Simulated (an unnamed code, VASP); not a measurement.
# HfMoC2 in VASP and in the unnamed code

Contents of INCAR:

```
  PREC = Accurate
  ENCUT = 520
  EDIFF = 1E-6
  ISMEAR = -1
  SIGMA = 0.1
  LREAL = F
  LASPH = T
  NELM = 80
  ALGO = Normal
  ISIF = 2
  LWAVE = F
  LCHARG = F
  GGA = PE
  NBANDS = 24
```

The input KPOINTS:

```
Automatic mesh
0
Gamma
  5 5 4
```

Contents of POSCAR:

```
HfMoC2
1.0
    3.2670000000     -0.0400900000      0.0517900000
   -0.0400900000      3.2546000000     -0.0112900000
    0.0727900000     -0.0158600000      4.5044000000
Hf Mo C
1 1 2
Direct
    0.0187300000      0.9801900000      0.9896300000
    0.5213800000      0.4956300000      0.5022600000
    1.0023143105      0.0184550967      0.4696097731
    0.4756000000      0.5198300000      0.0385700000
```

Input for the unnamed code:

```yaml
crystal:
  lattice:
    - [3.267, -0.04009, 0.05179]
    - [-0.04009, 3.2546, -0.01129]
    - [0.07279, -0.01586, 4.5044]
  atoms:
    - { symbol: Hf, position: [0.01873, 0.98019, 0.98963] }
    - { symbol: Mo, position: [0.52138, 0.49563, 0.50226] }
    - { symbol: C, position: [1.0023143105130998, 0.018455096727494714, 0.4696097730664639] }
    - { symbol: C, position: [0.4756, 0.51983, 0.03857] }
basis:
  ecutwfc: 540.0
  xc_grid: 2
kpoints:
  mp_grid:
    grid: [5, 5, 4]
hamiltonian:
  xc: pbe
scf:
  convergence:
    dr2_threshold: 1.0e-09
  occupations:
    method: fermi_dirac
    width: 0.1
output:
  forces: true
  stress: true
```

The cell comes from a database or a generator and needn't be the stable form of this composition.

Alike in both runs: task single point; functional PBE; k mesh 5 × 5 × 4; occupations fermi-dirac, width 0.1 eV; no spin polarisation.

|  | VASP | unnamed code |
| --- | --- | --- |
| version | VASP 6.6.1 | unnamed code |
| potentials or method | VASP PAW PBE potentials, release 64 (Hf_pv, Mo_sv, C) | plane waves, PAW |
| plane-wave cutoff (eV) | 520 | 540 |
| valence electrons in the cell | 32 | 48 |

```tsv
	VASP	unnamed code	unnamed code less VASP
pressure (GPa)	-8.4	-8.3	+0.15
largest component of the traceless stress (GPa)	8.15	8.04	-0.109
rms of the force components (eV/Å)	1.039	1.039	-0.0003
```

Atom by atom the forces differ by 0.005 eV/Å (rms over components). The two sets of potentials don't hold the same shells in valence. The unnamed code warned: «stress_scf_threshold_loose».

Caveats: the k mesh is coarse (spacing up to 0.39 Å⁻¹), so the values aren't converged; forces of over 1 eV/Å show positions far from the minimum, so gaps and moduli don't describe the material at rest. Spin-orbit coupling is left out, which matters for the levels of Hf.
